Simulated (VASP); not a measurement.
# CeB2Rh3 (P6/mmm) in VASP: single point with PBEsol

Aim: the single point of CeB2Rh3 with PBEsol.

Everything below comes from runs of VASP 6.6.1. Logs are shortened: lines on timing, memory, paths and dates and some standing lists are left out, and cuts for length are marked.

**1. The cell of the first run**

Symmetry: P6/mmm, No. 191, hexagonal system. Conventional cell: a = 5.440 Å, b = 5.440 Å, c = 3.052 Å, α = 90.00°, β = 90.00°, γ = 120.00°. Ce (site symmetry 6/mmm) has 2 Ce at 3.05 Å and 12 Rh at 3.12 Å and 6 B at 3.14 Å within 4.0 Å. Within 2.9 Å of B (site symmetry -6m2) lie 6 Rh at 2.19 Å. Within 2.9 Å of Rh (site symmetry mmm) lie 4 B at 2.19 Å and 4 Rh at 2.72 Å.

**2. Single point, PBEsol, collinear spin, ferromagnetic start**

INCAR

```
SYSTEM = CeB2Rh3
PREC     = Accurate       ! precision mode
ENCUT    = 520            ! plane-wave cutoff, eV
EDIFF    = 1E-6           ! SCF threshold, eV
ISMEAR   = -1             ! smearing method
SIGMA    = 0.15           ! smearing width, eV
LREAL    = .FALSE.        ! projectors in reciprocal space
LASPH    = .TRUE.         ! aspherical terms in the spheres
NELM     = 150            ! most SCF steps
ALGO     = Normal         ! electronic algorithm
ISIF     = 2              ! what is computed and relaxed
LWAVE    = .FALSE.        ! write WAVECAR
LCHARG   = .FALSE.        ! write CHGCAR
ISPIN    = 2              ! spin polarisation
MAGMOM   = 0.7 0 0 0 0 0  ! initial moments
LORBIT   = 11             ! projections on sites
LMAXMIX  = 6              ! l up to which the mixer works
GGA      = PS             ! functional
NBANDS   = 44             ! bands
```

KPOINTS

```
Automatic mesh
0
G
  5 5 8
  0 0 0
```

POSCAR

```
CeB2Rh3
1.0
    5.4398557516      0.0000000000      0.0000000000
   -2.7199278758      4.7110532738      0.0000000000
    0.0000000000      0.0000000000      3.0518193230
Ce B Rh
1 2 3
Direct
    0.0000000000      0.0000000000      0.0000000000
    0.3333333333      0.6666666667      0.0000000000
    0.6666666667      0.3333333333      0.0000000000
    0.5000000000      0.0000000000      0.5000000000
    0.5000000000      0.5000000000      0.5000000000
    0.0000000000      0.5000000000      0.5000000000
```

Potentials or basis: VASP PAW PBE potentials, release 64 (Ce, B, Rh_pv).

Started as:

```
$ cat potpaw_PBE.64/Ce/POTCAR potpaw_PBE.64/B/POTCAR potpaw_PBE.64/Rh_pv/POTCAR > POTCAR
$ mpirun -np 1 vasp_std > vasp.out
```

OUTCAR:

```text
SYSTEM = CeB2Rh3
   PREC = Accurate
   ENCUT = 520
   EDIFF = 1E-6
   ISMEAR = -1
   LREAL = .FALSE.
   LASPH = .TRUE.
   NELM = 150
   ISIF = 2
   ISPIN = 2
   LORBIT = 11
   GGA = PS

 ion  position               nearest neighbor table
   1  0.000  0.000  0.000-   5 3.12   6 3.12   5 3.12   6 3.12   6 3.12   6 3.12   5 3.12   5 3.12
                             4 3.12   4 3.12   4 3.12   4 3.12
   2  0.333  0.667  0.000-   4 2.19   4 2.19   6 2.19   6 2.19   5 2.19   5 2.19
   3  0.667  0.333  0.000-   4 2.19   4 2.19   6 2.19   6 2.19   5 2.19   5 2.19
   4  0.500  0.000  0.500-   2 2.19   3 2.19   2 2.19   3 2.19   5 2.72   6 2.72   5 2.72   6 2.72
                             1 3.12   1 3.12   1 3.12   1 3.12
   5  0.500  0.500  0.500-   2 2.19   3 2.19   2 2.19   3 2.19   4 2.72   4 2.72   6 2.72   6 2.72
                             1 3.12   1 3.12   1 3.12   1 3.12
   6  0.000  0.500  0.500-   2 2.19   3 2.19   2 2.19   3 2.19   4 2.72   4 2.72   5 2.72   5 2.72
                             1 3.12   1 3.12   1 3.12   1 3.12

  LATTYP: Found a hexagonal cell.
 ALAT       =     5.4398557516
 C/A-ratio  =     0.5610110750

  Lattice vectors:

 A1 = (   5.4398557516,   0.0000000000,   0.0000000000)
 A2 = (  -2.7199278758,   4.7110532738,   0.0000000000)
 A3 = (   0.0000000000,   0.0000000000,   3.0518193230)

Analysis of symmetry for initial positions (statically):
=====================================================================
 Subroutine PRICEL returns:
 Original cell was already a primitive cell.

 Routine SETGRP: Setting up the symmetry group for a
 hexagonal supercell.

 Subroutine GETGRP returns: Found 24 space group operations
 (whereof 24 operations were pure point group operations)
 out of a pool of 24 trial point group operations.

The static configuration has the point symmetry D_6h.

Analysis of symmetry for dynamics (positions and initial velocities):
=====================================================================
 Subroutine PRICEL returns:
 Original cell was already a primitive cell.

 Routine SETGRP: Setting up the symmetry group for a
 hexagonal supercell.

 Subroutine GETGRP returns: Found 24 space group operations
 (whereof 24 operations were pure point group operations)
 out of a pool of 24 trial point group operations.

The dynamic configuration has the point symmetry D_6h.

Analysis of structural, dynamic, and magnetic symmetry:
=====================================================================
 Subroutine PRICEL returns:
 Original cell was already a primitive cell.

 Routine SETGRP: Setting up the symmetry group for a
 hexagonal supercell.

 Subroutine GETGRP returns: Found 24 space group operations
 (whereof 24 operations were pure point group operations)
 out of a pool of 24 trial point group operations.

The overall configuration has the point symmetry D_6h.

 Subroutine INISYM returns: Found 24 space group operations
 (whereof 24 operations are pure point group operations),
 and found     1 'primitive' translations

----------------------------------------------------------------------------------------

                                     Primitive cell

  volume of cell :      78.2103

  direct lattice vectors                    reciprocal lattice vectors
     5.439855752  0.000000000  0.000000000     0.183828404  0.106133378  0.000000000
    -2.719927876  4.711053274  0.000000000     0.000000000  0.212266757  0.000000000
     0.000000000  0.000000000  3.051819323     0.000000000  0.000000000  0.327673395

  length of vectors
     5.439855752  5.439855752  3.051819323     0.212266757  0.212266757  0.327673395

  position of ions in fractional coordinates (direct lattice)
     0.000000000  0.000000000  0.000000000
     0.333333333  0.666666667  0.000000000
     0.666666667  0.333333333  0.000000000
     0.500000000  0.000000000  0.500000000
     0.500000000  0.500000000  0.500000000
     1.000000000  0.500000000  0.500000000

  ion indices of the primitive-cell ions
   primitive index   ion index
                 1           1
                 2           2
                 3           3
                 4           4
                 5           5
                 6           6

----------------------------------------------------------------------------------------

 KPOINTS: Automatic mesh

Automatic generation of k-mesh.
 Grid dimensions read from file:
 generate k-points for:    5    5    8

 Generating k-lattice:

  Cartesian coordinates                     Fractional coordinates (reciprocal lattice)
     0.036765681  0.021226676  0.000000000     0.200000000 -0.000000000  0.000000000
     0.000000000  0.042453351  0.000000000     0.000000000  0.200000000  0.000000000
     0.000000000  0.000000000  0.040959174     0.000000000  0.000000000  0.125000000

  Length of vectors
     0.042453351  0.042453351  0.040959174

  Shift w.r.t. Gamma in fractional coordinates (k-lattice)
     0.000000000  0.000000000  0.000000000

 Subroutine IBZKPT returns following result:
 ===========================================

 Found     25 irreducible k-points:

 Following reciprocal coordinates:
            Coordinates               Weight
  0.000000  0.000000  0.000000      1.000000
  0.200000  0.000000  0.000000      6.000000
  0.400000 -0.000000  0.000000      6.000000
  0.200000  0.200000  0.000000      6.000000
  0.400000  0.200000  0.000000      6.000000
  0.000000  0.000000  0.125000      2.000000
[... 16 lines left out ...]
  0.400000 -0.000000  0.500000      6.000000
  0.200000  0.200000  0.500000      6.000000
   k-points           NKPTS =     25   k-points in BZ     NKDIM =     25   number of bands    NBANDS=     44
   number of dos      NEDOS =    301   number of ions     NIONS =      6
   total plane-waves  NPLWV =  38400
   dimension x,y,z NGX =    40 NGY =   40 NGZ =   24
   dimension x,y,z NGXF=    80 NGYF=   80 NGZF=   48
   ions per type =               1   2   3
   NGX,Y,Z   is equivalent  to a cutoff of  12.22, 12.22, 13.07 a.u.
   NGXF,Y,Z  is equivalent  to a cutoff of  24.45, 24.45, 26.15 a.u.
 SYSTEM =  CeB2Rh3
   PREC   = accura    normal or accurate (medium, high low for compatibility)
   ISTART =      0    job   : 0-new  1-cont  2-samecut
   ICHARG =      2    charge: 1-file 2-atom 10-const
   ISPIN  =      2    spin polarized calculation?
   LNONCOLLINEAR =      F non collinear calculations
   LSORBIT =      F    spin-orbit coupling
   LASPH  =      T    aspherical Exc in radial PAW
   ENCUT  =  520.0 eV  38.22 Ry    6.18 a.u.  10.11 10.11  5.67*2*pi/ulx,y,z
   NELM   =    150;   NELMIN=  2; NELMDL= -5     # of ELM steps
   EDIFF  = 0.1E-05   stopping-criterion for ELM
   LREAL  =      F    real-space projection
[... 7 lines left out ...]
   TEBEG  =    0.0;   TEEND  =   0.0 temperature during run
   PSTRESS=    0.0 pullay stress
   NELECT =      63.0000    total number of electrons
   NUPDOWN=      -1.0000    fix difference up-down
   EMIN   =  10.00;   EMAX   =-10.00  energy-range for DOS
   EFERMI =   0.00;   METHOD = LEGACY
   ISMEAR =    -1;   SIGMA  =   0.15  broadening in eV -4-tet -1-fermi 0-gaus
   EFERMI_NEDOS =   21; number of points for ismear=-14 and -15
   IALGO  =     38    algorithm
   IMIX   =      4    mixing-type and parameters
     AMIX     =   0.40;   BMIX     =  1.00
     AMIX_MAG =   1.60;   BMIX_MAG =  1.00
  volume/ion in A,a.u.               =      13.04        87.96
  Fermi-wavevector in a.u.,A,eV,Ry     =   1.523235  2.878497 31.568852  2.320245
  Thomas-Fermi vector in A             =   2.631706
   LORBIT       =     11    0 simple, 1 ext, 2 COOP (PROOUT), +10 PAW based schemes
   GGA     = PS    functional components
   LHFCALC =     F    Hartree Fock is set to
   AEXX    =    0.0000 exact exchange contribution
   IVDW    =     0    specifies the selected vdW correction
   LEPSILON=     F    determine dielectric tensor
   LRPA    =     F    only Hartree local field effects (RPA)
 spin polarized calculation
  energy-cutoff  :      520.00
  volume of cell :       78.21
 maximum number of plane-waves:      2123
   NGX = 21   NGY = 21   NGZ = 11

 number of electron      62.9999980 magnetization      -0.0125795

 number of electron      62.9999980 magnetization       0.0001002

 Free energy of the ion-electron system (eV)
  ---------------------------------------------------
  ext. energy  EPLUGINS =         0.00000000
  ---------------------------------------------------
  free energy    TOTEN  =       -49.52215309 eV

  energy without entropy =      -49.11443949  energy(sigma->0) =      -49.31829629

 E-fermi :  10.8367     XC(G=0): -13.2120

 val. band max:       10.7916653619   @ k =   0.4000  -0.0000   0.3750
 cond. band min:      10.8603609201   @ k =   0.2000   0.0000   0.3750
 fundamental gap:      0.0686955582
 Fermi energy:        10.8367265752

 spin component 1

 k-point     1 :       0.0000    0.0000    0.0000
  band No.  band energies     occupation
      1     -36.4674      1.00000
      2     -36.0897      1.00000
      3     -36.0897      1.00000
      4     -35.9410      1.00000
      5     -35.8818      1.00000
      6     -35.8818      1.00000
[... 35 lines left out ...]
     42      12.7804      0.00000
     43      12.7804      0.00000
[... 1017 lines left out ...]
      3     -36.0454      1.00000
      4     -36.0428      1.00000
      5     -36.0091      1.00000
      6     -35.9937      1.00000
[... 35 lines left out ...]
     42      12.8155      0.00000
     43      15.5296      0.00000

 [... further k-points ...]

 spin component 2

 k-point     1 :       0.0000    0.0000    0.0000
  band No.  band energies     occupation
      1     -36.4673      1.00000
      2     -36.0896      1.00000
      3     -36.0896      1.00000
      4     -35.9409      1.00000
      5     -35.8818      1.00000
      6     -35.8818      1.00000
[... 35 lines left out ...]
     42      12.7804      0.00000
     43      12.7804      0.00000
[... 1017 lines left out ...]
      3     -36.0453      1.00000
      4     -36.0428      1.00000
      5     -36.0091      1.00000
      6     -35.9936      1.00000
[... 35 lines left out ...]
     42      12.8155      0.00000
     43      15.5296      0.00000

 [... further k-points ...]

 [bands above 43 left out]

------------------------ aborting loop because EDIFF is reached ----------------------------------------

  FORCE on cell =-STRESS in cart. coord.  units (eV):
  Direction    XX          YY          ZZ          XY          YZ          ZX
  --------------------------------------------------------------------------------------
  -------------------------------------------------------------------------------------
  Total       -0.3564379     -0.3564379      0.5765751      0.0000000      0.0000000     -0.0000000
  in kB       -7.3018046     -7.3018046     11.8114240      0.0000000      0.0000000     -0.0000000
  external PRESSURE =      -0.9307284 kB  Pullay stress =       0.0000000 kB

 VOLUME and BASIS-vectors are now :
 -----------------------------------------------------------------------------
  energy-cutoff  :      520.00
  volume of cell :       78.21
      direct lattice vectors                 reciprocal lattice vectors
     5.439855752  0.000000000  0.000000000     0.183828404  0.106133378  0.000000000
    -2.719927876  4.711053274  0.000000000     0.000000000  0.212266757  0.000000000
     0.000000000  0.000000000  3.051819323     0.000000000  0.000000000  0.327673395

 POSITION                                       TOTAL-FORCE (eV/Angst)
 -----------------------------------------------------------------------------------
      0.00000      0.00000      0.00000         0.000000      0.000000      0.000000
     -0.00000      3.14070      0.00000         0.000000      0.000000      0.000000
      2.71993      1.57035      0.00000        -0.000000      0.000000      0.000000
      2.71993      0.00000      1.52591         0.000000      0.000000      0.000000
      1.35996      2.35553      1.52591         0.000000      0.000000      0.000000
     -1.35996      2.35553      1.52591         0.000000      0.000000      0.000000
 -----------------------------------------------------------------------------------
    total drift:                               -0.000000      0.000000     -0.000000

  FREE ENERGIE OF THE ION-ELECTRON SYSTEM (eV)
  ---------------------------------------------------
  free  energy   TOTEN  =       -49.5221530940 eV

  energy  without entropy=      -49.1144394932  energy(sigma->0) =      -49.31829629

 total charge

# of ion       s       p       d       f       tot
--------------------------------------------------
    1        2.045   5.671   0.998   1.038   9.751
    2        0.703   1.050   0.000   0.000   1.753
    3        0.703   1.050   0.000   0.000   1.753
    4        0.418   6.366   7.229   0.000  14.013
    5        0.418   6.366   7.229   0.000  14.013
    6        0.418   6.366   7.229   0.000  14.013
--------------------------------------------------
tot          4.706  26.869  22.685   1.038  55.298

 magnetization (x)

# of ion       s       p       d       f       tot
--------------------------------------------------
    1       -0.000   0.000  -0.000  -0.000  -0.000
    2        0.000  -0.000   0.000   0.000   0.000
    3        0.000  -0.000   0.000   0.000   0.000
    4       -0.000  -0.000   0.000   0.000   0.000
    5       -0.000  -0.000   0.000   0.000   0.000
    6       -0.000  -0.000   0.000   0.000   0.000
--------------------------------------------------
tot         -0.000   0.000   0.000  -0.000  -0.000
```

Wall time 2.9 min (1 thread of AMD EPYC 9R45 (Zen 5), shared host); peak memory 0.29 GiB.

Results:

| Quantity | Value |
| --- | --- |
| Free energy | -49.5222 eV |
| Pressure | -0.1 GPa |
| Net moment | 0.00 μB per cell |
| Valence electrons inside the program's atomic spheres | Ce 9.75; B 1.75; Rh 14.01 |

Stress tensor (GPa, compression positive):
```
-0.73  0.00  0.00
 0.00 -0.73  0.00
 0.00  0.00  1.18
```

Levels at points of the mesh, in eV from the Fermi level:
Spin up:
```tsv
k point	band 28	band 29	band 30	band 31	band 32	band 33	band 34	band 35
(0.00, 0.00, 0.00)	-1.38	-1.09	-0.37	-0.37	0.24	0.24	0.30	0.39
(0.00, 0.00, 0.50)	-1.76	-1.76	-1.27	-1.27	-0.47	-0.32	-0.32	0.34
```
Spin down:
```
           k point  band 28  band 29  band 30  band 31  band 32  band 33  band 34  band 35
(0.00, 0.00, 0.00)    -1.38    -1.09    -0.37    -0.37     0.24     0.24     0.30     0.39
(0.00, 0.00, 0.50)    -1.76    -1.76    -1.27    -1.27    -0.47    -0.32    -0.32     0.34
```

Caveat: the magnetic or orbital state may not be the lowest; the moments typed at the start vanished in this run; the PAW data sets were made with another functional, which shifts forces and pressure a little; spin-orbit coupling is left out, which moves the levels of the heavy elements; semilocal functionals describe open f shells poorly, which spoils levels, moments and volumes.
